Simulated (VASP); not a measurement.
Input of a VASP 6.6.1 run:

File INCAR:

```
ALGO = Normal
EDIFF = 1E-7
ENCUT = 520
GGA = PE
ISIF = 2
ISMEAR = -1
ISPIN = 2
LASPH = T
LCHARG = F
LMAXMIX = 6
LORBIT = 11
LREAL = F
LWAVE = F
MAGMOM = 0 5
NBANDS = 28
NELM = 150
PREC = Accurate
SIGMA = 0.05
```

File KPOINTS:

```
k-points
0
Gamma
  7 7 7
```

The input POSCAR:

```
DyBi
1.0
    0.0000000000      3.1547079466      3.1547079466
    3.1547079466      0.0000000000      3.1547079466
    3.1547079466      3.1547079466      0.0000000000
Bi Dy
1 1
Direct
    0.0012280000     -0.0027250000      0.0048240000
    0.4955100000      0.5098430000      0.4988760000
```

Potentials or basis: VASP PAW PBE potentials, release 64 (Bi_d, Dy).

The run is started by

```console
$ cat potpaw_PBE.64/Bi_d/POTCAR potpaw_PBE.64/Dy/POTCAR > POTCAR
$ mpirun -np 1 vasp_std > vasp.out
```

Question: What does it give for the pressure?

Answer: 2.4 GPa.

Question: What does it give for the net moment?

Answer: 4.74 μB per cell.

Forces on the atoms (eV/Å):
```
Bi   0.096 -0.170  0.099
Dy  -0.096  0.170 -0.099
```

Caveat: the magnetic or orbital state may not be the lowest. The state reached can hang on the start; a lower one may exist.

Cost: the PBE single point behind this (2 atoms in its input) took 27 min of wall time on one MPI rank of Intel Xeon Platinum 8488C (Sapphire Rapids). The host was shared with other jobs.
